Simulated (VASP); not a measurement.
# Hf7AlO16 (a cell with a defect) in VASP: a series of runs

The runs below take Hf7AlO16 (a cell with a defect) through single point, with LDA, PBE.

All numbers are computed with VASP 6.6.1; they aren't measurements. Logs are shortened: lines on timing, memory, paths and dates and some standing lists are left out, and cuts for length are marked.

## (1) The cell of the first run

The cell holds a defect, 24 atoms: a = 7.192 Å, b = 7.352 Å, c = 7.330 Å, α = 58.66°, β = 60.82°, γ = 60.52°.

## (2) Single point, LDA

File INCAR:

```
PREC = Accurate
ENCUT = 520
EDIFF = 1E-6
ISMEAR = -1
SIGMA = 0.01
LREAL = False
LASPH = True
NELM = 120
ALGO = Normal
ISIF = 2
LWAVE = False
LCHARG = False
NBANDS = 102
NELECT = 168.0
GGA_COMPAT = False
```

File KPOINTS:

```
Automatic mesh
0
Gamma
  1 1 1
  0.25 0.25 0.25
```

File POSCAR:

```
Hf7AlO16
1.0
    0.0000000000      5.0697034780      5.1017273329
    5.2943205230      0.0000000000      5.1017273329
    5.2943205230      5.0697034780      0.0000000000
Hf Al O
7 1 16
Direct
    0.2418675880      0.0014633318      0.0280597538
    0.2669230735      0.4778405722      0.9933155679
    0.7667767994      0.9665961277      0.4966492515
    0.2152407192      0.0210796819      0.5101069981
    0.7202177740      0.5178254404      0.0111616631
    0.2425541465      0.4913552389      0.4756724521
    0.7538337332      1.0024142102      0.9701688831
    0.6986346184      0.5050010857      0.5553369087
    0.0388844688      0.3446244528      0.0290714646
    0.5369656100      0.8323785709      0.5303812585
    0.4102865099      0.4742006754      0.6521288125
    0.9086097633      0.9840664531      0.1519543983
    0.1537114118      0.3601719339      0.3348744793
    0.6256239180      0.8710986018      0.8510897371
    0.3416148813      0.6554685857      0.1191079373
    0.8368772274      0.1760598020      0.6138772225
    0.1182700329      0.8620633753      0.4138157550
    0.6218735123      0.3677059351      0.9055919731
    0.4073539108      0.0740713870      0.1387564353
    0.8922336714      0.5790286471      0.6270141087
    0.2291151116      0.1577618277      0.7095769286
    0.7365367564      0.6395371876      0.2363599280
    0.0840002252      0.7954413764      0.8410075864
    0.5871743439      0.2870911834      0.3360475581
```

Potentials or basis: VASP PAW LDA potentials, release 64 (Hf_pv, Al, O).

Command:

```bash
> cat potpaw_LDA.64/Hf_pv/POTCAR potpaw_LDA.64/Al/POTCAR potpaw_LDA.64/O/POTCAR > POTCAR
> mpirun -np 1 vasp_std > vasp.out
```

OUTCAR:

```text
PREC = Accurate
   ENCUT = 520
   EDIFF = 1E-6
   ISMEAR = -1
   LREAL = False
   LASPH = True
   NELM = 120
   ISIF = 2
   NELECT = 168.0

 ion  position               nearest neighbor table
   1  0.242  0.001  0.028-  21 2.02  15 2.08  19 2.09  12 2.16   9 2.21  17 2.30  14 2.33   2 3.47
                             6 3.47   3 3.47   7 3.50   4 3.52   5 3.53   7 3.73   6 3.77   5 3.80
   2  0.267  0.478  0.993-  23 2.03  13 2.03  18 2.12   9 2.15  11 2.20  15 2.30  19 2.40   8 3.20
                             1 3.47   5 3.48   6 3.51   4 3.52   7 3.54   4 3.71   5 3.74   7 3.80
   3  0.767  0.967  0.497-  24 2.05  17 2.10  14 2.12  12 2.17  10 2.17  20 2.31  16 2.43   8 3.44
                             1 3.47   5 3.48   4 3.49   6 3.50   7 3.57   4 3.74   5 3.75   7 3.77
   4  0.215  0.021  0.510-  13 2.05  10 2.06  17 2.12  23 2.16  21 2.22  16 2.26  19 2.29   7 3.39
                             6 3.43   3 3.49   1 3.52   2 3.52   2 3.71   3 3.74   1 3.82
   5  0.720  0.518  0.011-   9 2.03  14 2.11  18 2.12  24 2.15  15 2.25  22 2.32  20 2.34   6 3.46
                             8 3.47   2 3.48   3 3.48   1 3.53   7 3.54   2 3.74   3 3.75   1 3.80
   6  0.243  0.491  0.476-  11 2.08  20 2.10  15 2.13  21 2.16  13 2.17  24 2.22  17 2.27   4 3.43
                             5 3.46   1 3.47   3 3.50   2 3.51   1 3.77   2 3.83   3 3.84
   7  0.754  0.002  0.970-  12 2.04  19 2.10  16 2.14  23 2.14  18 2.22  14 2.25  22 2.37   8 3.33
                             4 3.39   1 3.50   2 3.54   5 3.54   3 3.57   1 3.73   3 3.77   2 3.80
   8  0.699  0.505  0.555-  11 1.93  22 1.94  16 2.00  10 2.04  20 2.07  18 2.09   2 3.20   7 3.33
                             3 3.44   5 3.47
   9  0.039  0.345  0.029-   5 2.03   2 2.15   1 2.21
  10  0.537  0.832  0.530-   8 2.04   4 2.06   3 2.17
  11  0.410  0.474  0.652-   8 1.93   6 2.08   2 2.20
  12  0.909  0.984  0.152-   7 2.04   1 2.16   3 2.17
  13  0.154  0.360  0.335-   2 2.03   4 2.05   6 2.17
  14  0.626  0.871  0.851-   5 2.11   3 2.12   7 2.25   1 2.33
  15  0.342  0.655  0.119-   1 2.08   6 2.13   5 2.25   2 2.30
  16  0.837  0.176  0.614-   8 2.00   7 2.14   4 2.26   3 2.43
  17  0.118  0.862  0.414-   3 2.10   4 2.12   6 2.27   1 2.30
  18  0.622  0.368  0.906-   8 2.09   2 2.12   5 2.12   7 2.22
  19  0.407  0.074  0.139-   1 2.09   7 2.10   4 2.29   2 2.40
  20  0.892  0.579  0.627-   8 2.07   6 2.10   3 2.31   5 2.34
  21  0.229  0.158  0.710-   1 2.02   6 2.16   4 2.22
  22  0.737  0.640  0.236-   8 1.94   5 2.32   7 2.37
  23  0.084  0.795  0.841-   2 2.03   7 2.14   4 2.16
  24  0.587  0.287  0.336-   3 2.05   5 2.15   6 2.22

  LATTYP: Found a face centered orthorhombic cell.
 ALAT       =    10.1394069560
 B/A-ratio  =     1.0063167116
 C/A-ratio  =     1.0443057559

  Lattice vectors:

 A1 = (  -5.2943205230,   0.0000000000,  -5.1017273329)
 A2 = (  -5.2943205230,   5.0697034780,   0.0000000000)
 A3 = (   0.0000000000,   5.0697034780,  -5.1017273329)

Analysis of symmetry for initial positions (statically):
=====================================================================
 Subroutine PRICEL returns:
 Original cell was already a primitive cell.

 Routine SETGRP: Setting up the symmetry group for a
 face centered orthorhombic supercell.

 Subroutine GETGRP returns: Found  1 space group operations
 (whereof  1 operations were pure point group operations)
 out of a pool of  8 trial point group operations.

The static configuration has the point symmetry C_1 .

Analysis of symmetry for dynamics (positions and initial velocities):
=====================================================================
 Subroutine PRICEL returns:
 Original cell was already a primitive cell.

 Routine SETGRP: Setting up the symmetry group for a
 face centered orthorhombic supercell.

 Subroutine GETGRP returns: Found  1 space group operations
 (whereof  1 operations were pure point group operations)
 out of a pool of  8 trial point group operations.

The dynamic configuration has the point symmetry C_1 .

 Subroutine INISYM returns: Found  1 space group operations
 (whereof  1 operations are pure point group operations),
 and found     1 'primitive' translations

----------------------------------------------------------------------------------------

                                     Primitive cell

  volume of cell :     273.8672

  direct lattice vectors                    reciprocal lattice vectors
     0.000000000  5.069703478  5.101727333    -0.094440825  0.098625098  0.098006022
     5.294320523  0.000000000  5.101727333     0.094440825 -0.098625098  0.098006022
     5.294320523  5.069703478  0.000000000     0.094440825  0.098625098 -0.098006022

  length of vectors
     7.192323347  7.352377274  7.330192573     0.168080813  0.168080813  0.168080813

  position of ions in fractional coordinates (direct lattice)
     0.241867588  0.001463332  0.028059754
     0.266923074  0.477840572  0.993315568
     0.766776799  0.966596128  0.496649252
     0.215240719  0.021079682  0.510106998
     0.720217774  0.517825440  0.011161663
     0.242554146  0.491355239  0.475672452
[... 16 lines left out ...]
     0.084000225  0.795441376  0.841007586
     0.587174344  0.287091183  0.336047558

  ion indices of the primitive-cell ions
   primitive index   ion index
                 1           1
                 2           2
                 3           3
                 4           4
                 5           5
                 6           6
[... 16 lines left out ...]
                23          23
                24          24

----------------------------------------------------------------------------------------

 KPOINTS: Automatic mesh

Automatic generation of k-mesh.
 Grid dimensions read from file:
 generate k-points for:    1    1    1

 Generating k-lattice:

  Cartesian coordinates                     Fractional coordinates (reciprocal lattice)
    -0.094440825  0.098625098  0.098006022     1.000000000  0.000000000  0.000000000
     0.094440825 -0.098625098  0.098006022     0.000000000  1.000000000  0.000000000
     0.094440825  0.098625098 -0.098006022     0.000000000  0.000000000  1.000000000

  Length of vectors
     0.168080813  0.168080813  0.168080813

  Shift w.r.t. Gamma in fractional coordinates (k-lattice)
     0.250000000  0.250000000  0.250000000

 Subroutine IBZKPT returns following result:
 ===========================================

 Found      4 irreducible k-points:

 Following reciprocal coordinates:
            Coordinates               Weight
  0.250000  0.250000  0.250000      2.000000
  0.000000 -0.250000  0.000000      2.000000
  0.000000  0.000000 -0.250000      2.000000
 -0.250000  0.000000  0.000000      2.000000
   k-points           NKPTS =      4   k-points in BZ     NKDIM =      4   number of bands    NBANDS=    102
   number of dos      NEDOS =    301   number of ions     NIONS =     24
   total plane-waves  NPLWV = 169344
   dimension x,y,z NGX =    54 NGY =   56 NGZ =   56
   dimension x,y,z NGXF=   108 NGYF=  112 NGZF=  112
   ions per type =               7   1  16
   NGX,Y,Z   is equivalent  to a cutoff of  12.48, 12.66, 12.70 a.u.
   NGXF,Y,Z  is equivalent  to a cutoff of  24.96, 25.32, 25.40 a.u.
 SYSTEM =  unknown system
   PREC   = accura    normal or accurate (medium, high low for compatibility)
   ISTART =      0    job   : 0-new  1-cont  2-samecut
   ICHARG =      2    charge: 1-file 2-atom 10-const
   ISPIN  =      1    spin polarized calculation?
   LNONCOLLINEAR =      F non collinear calculations
   LSORBIT =      F    spin-orbit coupling
   LASPH  =      T    aspherical Exc in radial PAW
   ENCUT  =  520.0 eV  38.22 Ry    6.18 a.u.  13.37 13.67 13.63*2*pi/ulx,y,z
   NELM   =    120;   NELMIN=  2; NELMDL= -5     # of ELM steps
   EDIFF  = 0.1E-05   stopping-criterion for ELM
   LREAL  =      F    real-space projection
   EDIFFG = 0.1E-04   stopping-criterion for IOM
   NSW    =      0    number of steps for IOM
   IBRION =     -1    ionic relax: 0-MD 1-quasi-New 2-CG
   NFREE  =      0    steps in history (QN), initial steepest desc. (CG)
   ISIF   =      2    stress and relaxation
   ISYM   =      2    0-nonsym 1-usesym 2-fastsym
   POTIM  = 0.5000    time-step for ionic-motion
   TEBEG  =    0.0;   TEEND  =   0.0 temperature during run
   PSTRESS=    0.0 pullay stress
   NELECT =     168.0000    total number of electrons
   NUPDOWN=      -1.0000    fix difference up-down
   EMIN   =  10.00;   EMAX   =-10.00  energy-range for DOS
   EFERMI =   0.00;   METHOD = LEGACY
   ISMEAR =    -1;   SIGMA  =   0.01  broadening in eV -4-tet -1-fermi 0-gaus
   EFERMI_NEDOS =   21; number of points for ismear=-14 and -15
   IALGO  =     38    algorithm
   IMIX   =      4    mixing-type and parameters
     AMIX     =   0.40;   BMIX     =  1.00
     AMIX_MAG =   1.60;   BMIX_MAG =  1.00
  volume/ion in A,a.u.               =      11.41        77.01
  Fermi-wavevector in a.u.,A,eV,Ry     =   1.391013  2.628634 26.326154  1.934918
  Thomas-Fermi vector in A             =   2.514893
   LORBIT       =      0    0 simple, 1 ext, 2 COOP (PROOUT), +10 PAW based schemes
   GGA     = CA    functional components
   LHFCALC =     F    Hartree Fock is set to
   AEXX    =    0.0000 exact exchange contribution
   IVDW    =     0    specifies the selected vdW correction
   LEPSILON=     F    determine dielectric tensor
   LRPA    =     F    only Hartree local field effects (RPA)
 non-spin polarized calculation
  energy-cutoff  :      520.00
  volume of cell :      273.87
 maximum number of plane-waves:      7389
 NGX is ok and might be reduce to    54
   NGX = 27   NGY = 27   NGZ = 27

 number of electron     168.0000007 magnetization

 Free energy of the ion-electron system (eV)
  ---------------------------------------------------
  ext. energy  EPLUGINS =         0.00000000
  ---------------------------------------------------
  free energy    TOTEN  =      -254.75396653 eV

  energy without entropy =     -254.74869290  energy(sigma->0) =     -254.75132971

 E-fermi :   2.7245     XC(G=0): -11.8457

 val. band max:        2.7070544166   @ k =   0.0000   0.0000  -0.2500
 cond. band min:       2.7418804391   @ k =  -0.2500   0.0000   0.0000
 fundamental gap:      0.0348260225
 Fermi energy:         2.7245479542

 k-point     1 :       0.2500    0.2500    0.2500
  band No.  band energies     occupation
      1     -26.5615      2.00000
      2     -26.5260      2.00000
      3     -26.4839      2.00000
      4     -26.4590      2.00000
      5     -26.4037      2.00000
      6     -26.3562      2.00000
[... 88 lines left out ...]
     95       8.4014      0.00000
     96       8.6456      0.00000

 k-point     2 :       0.0000   -0.2500    0.0000
  band No.  band energies     occupation
      1     -26.5530      2.00000
      2     -26.5262      2.00000
      3     -26.4761      2.00000
      4     -26.4607      2.00000
      5     -26.3992      2.00000
      6     -26.3709      2.00000
[... 88 lines left out ...]
     95       8.5648      0.00000
     96       8.6450      0.00000

 k-point     3 :       0.0000    0.0000   -0.2500
  band No.  band energies     occupation
      1     -26.5596      2.00000
      2     -26.5284      2.00000
      3     -26.4814      2.00000
      4     -26.4622      2.00000
      5     -26.4038      2.00000
      6     -26.3518      2.00000
[... 88 lines left out ...]
     95       8.5115      0.00000
     96       8.5996      0.00000

 k-point     4 :      -0.2500    0.0000    0.0000
  band No.  band energies     occupation
      1     -26.5555      2.00000
      2     -26.5195      2.00000
      3     -26.4782      2.00000
      4     -26.4488      2.00000
      5     -26.4030      2.00000
      6     -26.3650      2.00000
[... 88 lines left out ...]
     95       8.5206      0.00000
     96       8.6341      0.00000
 [bands above 96 left out]

------------------------ aborting loop because EDIFF is reached ----------------------------------------

  FORCE on cell =-STRESS in cart. coord.  units (eV):
  Direction    XX          YY          ZZ          XY          YZ          ZX
  --------------------------------------------------------------------------------------
  -------------------------------------------------------------------------------------
  Total      -40.3735252    -37.4256980    -35.8572786     -1.7174570      1.7460070     -2.7661997
  in kB     -236.1931107   -218.9477381   -209.7721743    -10.0474632     10.2144864    -16.1828155
  external PRESSURE =    -221.6376744 kB  Pullay stress =       0.0000000 kB

 VOLUME and BASIS-vectors are now :
 -----------------------------------------------------------------------------
  energy-cutoff  :      520.00
  volume of cell :      273.87
      direct lattice vectors                 reciprocal lattice vectors
     0.000000000  5.069703478  5.101727333    -0.094440825  0.098625098  0.098006022
     5.294320523  0.000000000  5.101727333     0.094440825 -0.098625098  0.098006022
     5.294320523  5.069703478  0.000000000     0.094440825  0.098625098 -0.098006022

 POSITION                                       TOTAL-FORCE (eV/Angst)
 -----------------------------------------------------------------------------------
      0.15630      1.36845      1.24141         0.140975      0.042190     -0.000087
      7.78877      6.38904      3.79958        -0.006713      0.021745     -0.016270
      7.74689      6.40520      8.84320        -0.080619     -0.057835      0.014946
      2.81227      3.67730      1.20564         0.061055     -0.303109      0.222061
      2.80063      3.70788      6.31616         0.044397     -0.111575     -0.163680
      5.11975      3.64120      3.74421        -0.084775     -0.058551     -0.059482
[... 16 lines left out ...]
      8.66389      4.68952      4.48667         0.081535      0.079921      0.062873
      3.29910      4.68046      4.46026         0.001871      0.177245      0.158265
 -----------------------------------------------------------------------------------
    total drift:                                0.000294      0.000060     -0.000203

  FREE ENERGIE OF THE ION-ELECTRON SYSTEM (eV)
  ---------------------------------------------------
  free  energy   TOTEN  =      -254.7539665278 eV

  energy  without entropy=     -254.7486928998  energy(sigma->0) =     -254.75132971
```

It took 6.1 min on 1 thread of Intel Xeon 8481C, shared host; peak memory 0.37 GiB.

What came out:

```
Free energy   : -254.7540 eV
Largest force : 0.526 eV/Å
```

Forces in eV/Å, atoms in the order of the input:
```
Hf   0.141  0.042  0.000
Hf  -0.007  0.022 -0.016
Hf  -0.081 -0.058  0.015
Hf   0.061 -0.303  0.222
Hf   0.044 -0.112 -0.164
Hf  -0.085 -0.059 -0.059
Hf  -0.070 -0.108 -0.029
Al   0.001 -0.033 -0.060
O   -0.008  0.008  0.159
O    0.138 -0.067  0.166
O    0.100 -0.157 -0.225
O    0.000 -0.010 -0.005
O   -0.368  0.370  0.062
O   -0.139  0.165 -0.071
O    0.106  0.031  0.059
O   -0.067  0.380 -0.173
O    0.067 -0.080 -0.091
O    0.205  0.022 -0.192
O   -0.054 -0.237  0.027
O    0.090  0.095  0.302
O   -0.052  0.106 -0.181
O   -0.107 -0.274  0.036
O    0.082  0.080  0.063
O    0.002  0.177  0.158
```

Caveat: the cell carries a net charge on a neutralising background, which shifts energy and pressure; the cell is charged against a uniform background, so pressure and absolute levels hang on convention; spin-orbit coupling is left out, which moves the levels of the heavy elements.

[end of part 1 of 2]
